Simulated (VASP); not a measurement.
# A VASP study of InAs (rev-vdW-DF2): structure first, properties next, part 6 of 6

Aim: relax InAs, then compute properties on the relaxed cell. The start is a cell from a database of measured crystal structures.

VASP 6.6.1, plane waves and PAW; the level of theory is named at each step.

Still holding for the runs below: Spin-orbit coupling is off here; with elements this heavy it splits and shifts levels by tenths of an eV or more.

So far, least gap on mesh and path (eV): step 12 (bands along the symmetry lines (HSE06)) 0.296.

### 13. Bands along the symmetry lines (TB-mBJ)

This step: TB-mBJ; plane waves and PAW (In_d, As) (VASP 6.6.1).

The mesh alone shows little of the dispersion and can miss band extrema, so KPOINTS_OPT adds a path through the symmetry points after the self-consistent cycle. TB-mBJ is a local potential fitted to gaps: it costs far less than a hybrid but gives no energy.

Contents of INCAR:

```
SYSTEM = InAs
PREC = Accurate
ENCUT = 400
EDIFF = 1E-06
NELM = 150
ISMEAR = 0
SIGMA = 0.05
LREAL = .FALSE.
ALGO = Normal
METAGGA = MBJ
LASPH = .TRUE.
NBANDS = 21
LORBIT = 11
LWAVE = .FALSE.
LCHARG = .FALSE.
KPAR = 2
```

Contents of POSCAR:

```
InAs
1.0
    0.0000000000      3.0748316148      3.0748316148
    3.0748316148      0.0000000000      3.0748316148
    3.0748316148      3.0748316148      0.0000000000
In As
1 1
Direct
    0.0000000000      0.0000000000      0.0000000000
    0.2500000000      0.2500000000      0.2500000000
```

Contents of KPOINTS:

```
Automatic mesh
0
Gamma
8 8 8
0 0 0
```

Contents of KPOINTS_OPT:

```
Line mode
16
Line-mode
Reciprocal
  0.00000000   0.00000000   0.00000000 GAMMA
  0.50000000   0.00000000   0.50000000 X

  0.50000000   0.00000000   0.50000000 X
  0.50000000   0.25000000   0.75000000 W

  0.50000000   0.25000000   0.75000000 W
  0.37500000   0.37500000   0.75000000 K

  0.37500000   0.37500000   0.75000000 K
  0.00000000   0.00000000   0.00000000 GAMMA

  0.00000000   0.00000000   0.00000000 GAMMA
  0.50000000   0.50000000   0.50000000 L

  0.50000000   0.50000000   0.50000000 L
  0.62500000   0.25000000   0.62500000 U

  0.62500000   0.25000000   0.62500000 U
  0.50000000   0.25000000   0.75000000 W

  0.50000000   0.25000000   0.75000000 W
  0.50000000   0.50000000   0.50000000 L

  0.50000000   0.50000000   0.50000000 L
  0.37500000   0.37500000   0.75000000 K

  0.62500000   0.25000000   0.62500000 U
  0.50000000   0.00000000   0.50000000 X
```

Potentials, in the order of the species: In_d and As (PBE family, release 64).

On the command line:

```sh
$ mpirun -np 2 vasp_std
```

Output:

```text
[banner, memory and clock lines left out]
running    2 mpi-ranks, on    1 nodes
 distrk:  each k-point on    1 cores,    2 groups
 distr:  one band on    1 cores,    1 groups

 POSCAR found type information on POSCAR InAs
 POSCAR found :  2 types and       2 ions
 [... a notice as in an earlier step ...]

 LDA part: xc-table for (None), standard interpolation
 POSCAR, INCAR and KPOINTS ok, starting setup
 FFT: planning ... GRIDC
 FFT: planning ... GRID_SOFT
 FFT: planning ... GRID
 WAVECAR not read
 entering main loop
       N       E                     dE             d eps       ncg     rms          rms(c)
DAV:   1     0.521207244978E+03    0.52121E+03   -0.65397E+03  1236   0.739E+02
DAV:   2     0.405122285219E+03   -0.11608E+03   -0.10903E+03  1305   0.230E+02
DAV:   3     0.395710840871E+03   -0.94114E+01   -0.93234E+01  1471   0.664E+01
DAV:   4     0.395448927500E+03   -0.26191E+00   -0.26163E+00  1524   0.108E+01
DAV:   5     0.395434823487E+03   -0.14104E-01   -0.14102E-01  1972   0.221E+00    0.948E+00
DAV:   6     0.396369953348E+03    0.93513E+00   -0.50292E+00  1607   0.388E+01    0.330E+00
DAV:   7     0.396808624740E+03    0.43867E+00   -0.68416E-01  1616   0.724E+00    0.237E+00
DAV:   8     0.396926034038E+03    0.11741E+00   -0.20864E-01  1406   0.305E+00    0.127E+00
DAV:   9     0.397214076624E+03    0.28804E+00   -0.33321E-02  1468   0.866E-01    0.332E-01
DAV:  10     0.397286259687E+03    0.72183E-01   -0.19190E-02  1572   0.134E+00    0.388E-01
DAV:  11     0.397409425939E+03    0.12317E+00   -0.51241E-03  1560   0.509E-01    0.106E-01
DAV:  12     0.397406211280E+03   -0.32147E-02   -0.27459E-03  1684   0.413E-01    0.112E-01
DAV:  13     0.397418911153E+03    0.12700E-01   -0.36050E-04  1576   0.192E-01    0.524E-02
DAV:  14     0.397418667093E+03   -0.24406E-03   -0.91972E-05  1463   0.637E-02    0.581E-02
DAV:  15     0.397434561862E+03    0.15895E-01   -0.12436E-04  1358   0.735E-02    0.404E-02
DAV:  16     0.397429980948E+03   -0.45809E-02   -0.62914E-05  1478   0.612E-02    0.109E-02
DAV:  17     0.397433436114E+03    0.34552E-02   -0.77029E-06  1434   0.237E-02    0.204E-02
DAV:  18     0.397431505679E+03   -0.19304E-02   -0.24403E-06  1568   0.180E-02    0.592E-03
DAV:  19     0.397431953802E+03    0.44812E-03   -0.61809E-07  1225   0.711E-03    0.448E-03
DAV:  20     0.397431500599E+03   -0.45320E-03   -0.19321E-07   959   0.360E-03    0.331E-03
DAV:  21     0.397431297950E+03   -0.20265E-03   -0.82703E-08   889   0.298E-03    0.312E-03
DAV:  22     0.397430658673E+03   -0.63928E-03   -0.82758E-08   909   0.176E-03    0.153E-03
DAV:  23     0.397430491704E+03   -0.16697E-03   -0.56790E-08   869   0.133E-03    0.151E-03
DAV:  24     0.397430364062E+03   -0.12764E-03   -0.10727E-08   844   0.707E-04    0.124E-03
DAV:  25     0.397430368946E+03    0.48833E-05   -0.84702E-09   809   0.673E-04    0.141E-03
DAV:  26     0.397430398811E+03    0.29865E-04   -0.27961E-09   809   0.327E-04    0.157E-03
DAV:  27     0.397430141392E+03   -0.25742E-03   -0.19570E-08   794   0.636E-04    0.527E-04
DAV:  28     0.397430020347E+03   -0.12105E-03   -0.17646E-08   799   0.743E-04    0.205E-04
DAV:  29     0.397429953581E+03   -0.66765E-04   -0.28177E-09   764   0.288E-04    0.602E-05
DAV:  30     0.397429970703E+03    0.17122E-04   -0.77832E-10   774   0.211E-04    0.151E-04
DAV:  31     0.397429898000E+03   -0.72703E-04   -0.16251E-09   744   0.248E-04    0.193E-04
DAV:  32     0.397429896429E+03   -0.15717E-05   -0.10382E-09   754   0.223E-04    0.126E-04
DAV:  33     0.397429901140E+03    0.47114E-05   -0.25807E-10   734   0.916E-05    0.504E-05
DAV:  34     0.397429909839E+03    0.86989E-05   -0.68928E-11   744   0.584E-05    0.217E-05
DAV:  35     0.397429907439E+03   -0.24001E-05   -0.39423E-11   724   0.374E-05    0.399E-05
DAV:  36     0.397429908965E+03    0.15263E-05   -0.19820E-11   744   0.256E-05    0.544E-05
DAV:  37     0.397429910791E+03    0.18256E-05   -0.15282E-11   724   0.182E-05    0.588E-05
DAV:  38     0.397429911815E+03    0.10246E-05   -0.91243E-12   744   0.153E-05    0.517E-05
DAV:  39     0.397429911133E+03   -0.68244E-06   -0.31578E-12   729   0.927E-06
   1 F= 0.39742991E+03 E0= 0.39742991E+03  d E =-.807867E-11
 Start KPOINTS_OPT (optional k-point list driver)
k-point batch [1-29\160]
       N       E                     dE             ncg
DAV:   1     0.551071312644E+03   -0.10924E+05     1246
DAV:   2    -0.285418687394E+04   -0.34053E+04     1300
DAV:   3    -0.314772517082E+04   -0.29354E+03     1561
DAV:   4    -0.315564857347E+04   -0.79234E+01     1568
DAV:   5    -0.315602712027E+04   -0.37855E+00     1918
DAV:   6    -0.315603332565E+04   -0.62054E-02     1627
DAV:   7    -0.315603365827E+04   -0.33262E-03     1977
DAV:   8    -0.315603366123E+04   -0.29543E-05     1420
DAV:   9    -0.315603366136E+04   -0.12718E-06     1205
[...]
k-point batch [146-160\160]
       N       E                     dE             ncg
DAV:   1     0.728071945849E+04   -0.80962E+04      635
DAV:   2     0.552457738983E+04   -0.17561E+04      683
DAV:   3     0.537269187622E+04   -0.15189E+03      809
DAV:   4     0.536864102778E+04   -0.40508E+01      797
DAV:   5     0.536846948060E+04   -0.17155E+00     1010
DAV:   6     0.536846483669E+04   -0.46439E-02      851
DAV:   7     0.536846463138E+04   -0.20532E-03     1002
DAV:   8     0.536846462944E+04   -0.19356E-05      776
DAV:   9     0.536846462931E+04   -0.12622E-06      621
```

It took 58 s on 2 MPI ranks of Intel Xeon 6975P-C (Granite Rapids), shared host; peak memory 0.35 GiB.

OUTCAR, selected parts (step 13):

```text
   NELECT =      18.0000    total number of electrons

 E-fermi :   4.2669

 k-point     1 :       0.0000    0.0000    0.0000
  band No.  band energies     occupation
    ...
      5     -10.5619      2.00000
      6      -7.2639      2.00000
      7       4.0170      2.00000
      8       4.0170      2.00000
      9       4.0174      2.00000
     10       4.4652      0.00000
     11       8.3407      0.00000
     12       8.3407      0.00000
     13       8.3430      0.00000
     14      12.3068      0.00000
    ...

  Total      -63.7386554    -63.7386554    -63.7386554      0.0000000      0.0000000     -0.0000000
  in kB    -1756.3839952  -1756.3839952  -1756.3839952      0.0000000      0.0000000     -0.0000000
  external PRESSURE =   -1756.3839952 kB  Pullay stress =       0.0000000 kB

 POSITION                                       TOTAL-FORCE (eV/Angst)
 -----------------------------------------------------------------------------------
      0.00000      0.00000      0.00000         0.000000      0.000000      0.000000
      1.53742      1.53742      1.53742        -0.000000     -0.000000     -0.000000
 -----------------------------------------------------------------------------------
    total drift:                                0.000150      0.000150      0.000150

  FREE ENERGIE OF THE ION-ELECTRON SYSTEM (eV)
  ---------------------------------------------------
  free  energy   TOTEN  =       397.4299111328 eV

  energy  without entropy=      397.4299111329  energy(sigma->0) =      397.42991113

[... 8 parts as in an earlier step ...]

[... 9 further parts left out ...]
```

This functional is a potential without an energy, so its energies, forces and stress mean nothing and are not read.

This step gave:

```yaml
scf_cycles: 39
bands: 21
irreducible_k_points: 29
fermi_energy: 4.267 eV
least_gap_on_mesh_and_path: 0.4478 eV
least_direct_gap_on_mesh_and_path: 0.4478 eV
```

Electronic bands along the path, in eV, zero at the valence-band top; v1 is the highest filled band, c1 the lowest empty one:

| point | v3 | v2 | v1 | c1 | c2 | c3 | c4 |
| --- | --- | --- | --- | --- | --- | --- | --- |
| Γ | 0.00 | 0.00 | 0.00 | 0.45 | 4.32 | 4.32 | 4.33 |
| 0.47 of the way | -3.07 | -1.11 | -1.11 | 2.88 | 3.21 | 6.27 | 6.28 |
| X | -5.25 | -2.02 | -2.02 | 2.26 | 2.58 | 9.52 | 9.55 |
| 0.47 of the way | -5.20 | -2.27 | -2.22 | 2.99 | 3.24 | 7.83 | 8.10 |
| W | -5.12 | -2.55 | -2.43 | 4.42 | 4.72 | 5.48 | 6.54 |
| 0.53 of the way | -5.12 | -2.73 | -1.99 | 3.32 | 4.64 | 6.52 | 7.20 |
| K | -5.13 | -2.80 | -1.68 | 2.70 | 4.62 | 7.63 | 7.73 |
| 0.53 of the way | -3.43 | -1.54 | -0.43 | 2.67 | 4.77 | 5.05 | 5.58 |
| Γ | 0.00 | 0.00 | 0.00 | 0.45 | 4.32 | 4.32 | 4.33 |
| 0.47 of the way | -3.04 | -0.44 | -0.44 | 1.80 | 4.94 | 4.94 | 5.34 |
| L | -5.15 | -0.85 | -0.85 | 1.55 | 5.05 | 5.05 | 7.55 |
| 0.53 of the way | -5.05 | -2.26 | -1.24 | 2.82 | 4.85 | 6.07 | 7.10 |
| U | -5.13 | -2.80 | -1.68 | 2.70 | 4.62 | 7.63 | 7.73 |
| 0.47 of the way | -5.12 | -2.73 | -1.99 | 3.32 | 4.64 | 6.52 | 7.20 |
| W | -5.12 | -2.55 | -2.43 | 4.42 | 4.72 | 5.48 | 6.54 |
| 0.47 of the way | -5.03 | -2.42 | -1.47 | 3.30 | 4.57 | 6.10 | 7.47 |
| L | -5.15 | -0.85 | -0.85 | 1.55 | 5.05 | 5.05 | 7.55 |
| 0.47 of the way | -5.06 | -2.07 | -1.16 | 2.71 | 4.77 | 5.85 | 7.26 |
| K | -5.13 | -2.80 | -1.68 | 2.70 | 4.62 | 7.63 | 7.73 |
| jump to U | -5.13 | -2.80 | -1.68 | 2.70 | 4.62 | 7.63 | 7.73 |
| 0.47 of the way | -5.21 | -2.39 | -1.92 | 2.48 | 3.24 | 8.51 | 8.71 |
| X | -5.25 | -2.02 | -2.02 | 2.26 | 2.58 | 9.52 | 9.55 |

Of the projections kept (In, As), the largest for each band there; the rest of the weight can lie on other orbitals:

| point | v3 | v2 | v1 | c1 | c2 | c3 | c4 |
| --- | --- | --- | --- | --- | --- | --- | --- |
| Γ | As 0.78 | As 0.78 | As 0.78 | In 0.55 | In 0.83 | In 0.83 | In 0.83 |
| X | In 0.72 | As 0.64 | As 0.64 | In 0.69 | In 0.61 | As 0.82 | In 0.57 |
| W | In 0.73 | As 0.64 | As 0.59 | As 0.57 | As 0.67 | In 0.72 | In 0.72 |
| K | In 0.72 | As 0.61 | As 0.65 | In 0.64 | As 0.57 | In 0.56 | In 0.60 |
| Γ | As 0.78 | As 0.78 | As 0.78 | In 0.55 | In 0.83 | In 0.83 | In 0.83 |
| L | In 0.63 | As 0.70 | As 0.70 | In 0.63 | In 0.72 | In 0.72 | As 0.71 |

The electronic bands as a text plot (rows in eV, shown from -5.3 to 6.4 only):

```
    6.2 |              +   +                         +     +
    5.7 |   +        ++     +++       +     +    ++++ +   +
    5.2 |  +             +++++ +     +++++++ +         +++  +
    4.7 | +           +++     +++   ++     ++ ++++++++++ +++ +
    4.3 |+           ++        +++++             +++
    3.8 | ++        +                               +         +
    3.3 |   +++    +   +   ++                   +    +         +
    2.8 |   ++++++++    +++  +              ++++      +    ++++ +
    2.3 |  +   ++++           ++           +              +    ++
    1.8 | +                     +   +++++ +            + +
    1.3 |                                +              +
    0.8 |+                       + +
    0.4 |                         +
   -0.1 |**                   ********
   -0.6 |  *                 *     *  *****             *
   -1.1 | * **             ** **          ***        *** ***
   -1.6 |  *  **        ***     *   *      * ***    * *   * ***
   -2.1 |       ****   *     *              *   ** * *     *   **
   -2.6 |   *       *****  **  *     *       * ******       * *
   -3.1 |                **   *               *              *
   -3.5 |    *                        *
   -4.0 |     *              *         *
   -4.5 |      *           **
   -5.0 |       ***********             *************************
         Γ       X    W  K        Γ      L     U  W     L   K|U X
```

The gap moves by +0.15 eV against HSE06, which ran on another mesh.

### 14. Outcome

```json
{
  "relaxed volume": "29.07 Å³/atom",
  "relaxed conventional cell a, b, c": "6.150, 6.150, 6.150 Å",
  "space group after relaxing, within 0.02 Å": "F-43m (No. 216)",
  "band gap": "none; the bands touch or overlap by little",
  "DOS at the Fermi level": "6.7e-4 states/eV/cell",
  "highest zone-centre mode": "202 cm⁻¹",
  "shallowest level of the frozen cores": "As2 3d, 34.5 eV deep",
  "band gap (rev-vdW-DF2 + SOC)": "none; the bands touch or overlap by little",
  "band gap (HSE06)": "0.296 eV, direct",
  "band gap (TB-mBJ)": "0.448 eV, direct"
}
```

What this shows: With rev-vdW-DF2, InAs relaxes to 29.07 Å³/atom in space group F-43m (held by the symmetry of the run) and has valence and conduction bands that touch or overlap by little (a semimetal, or a small gap that this level closes) (HSE06 opens 0.296 eV) (TB-mBJ opens 0.448 eV). Against the listed cell the volume lies +4.6 %. Vibrations at Γ (rev-vdW-DF2): The highest mode in this list at Γ, 202.3 cm⁻¹, has its largest share on As (61 % of the kinetic energy). Band structure (rev-vdW-DF2 + SOC): Of the bands kept, 2 cross the Fermi level on this path (spinor bands, one electron each). Bands along the symmetry lines (HSE06): The path shows a direct gap of 0.30 eV (valence top at Γ, conduction bottom at Γ). Bands along the symmetry lines (TB-mBJ): On this path the gap is direct, 0.45 eV, with the valence top at Γ and the conduction bottom at Γ. The other levels ran on the cell relaxed with rev-vdW-DF2, and without spin-orbit coupling unless named. Modes at Γ alone can't show that the crystal is stable at other wave vectors, and the LO-TO splitting is not included. No search among competing phases was made, and a listed structure need not be the one stable at ambient conditions. All values are for a static lattice at zero temperature.

[Lines on the potential files, build, host, timing and source positions are cut from VASP's logs without a mark.]

[Logs are printed without paths, hosts, clocks, repeated set-up lines and the standing remarks that a program may print on its own settings, such as how far it seeks lower states.]

[Hosts, paths, dates, database ids (printed as entryN), source tags and the programs' standing remarks are cut or masked in the printed files.]

[A measured line is paired with the nearest computed mode of its activity, which favours agreement.]

[In band tables of VASP the shares of atoms and orbitals are scaled to a sum of 1 inside the atoms' spheres.]
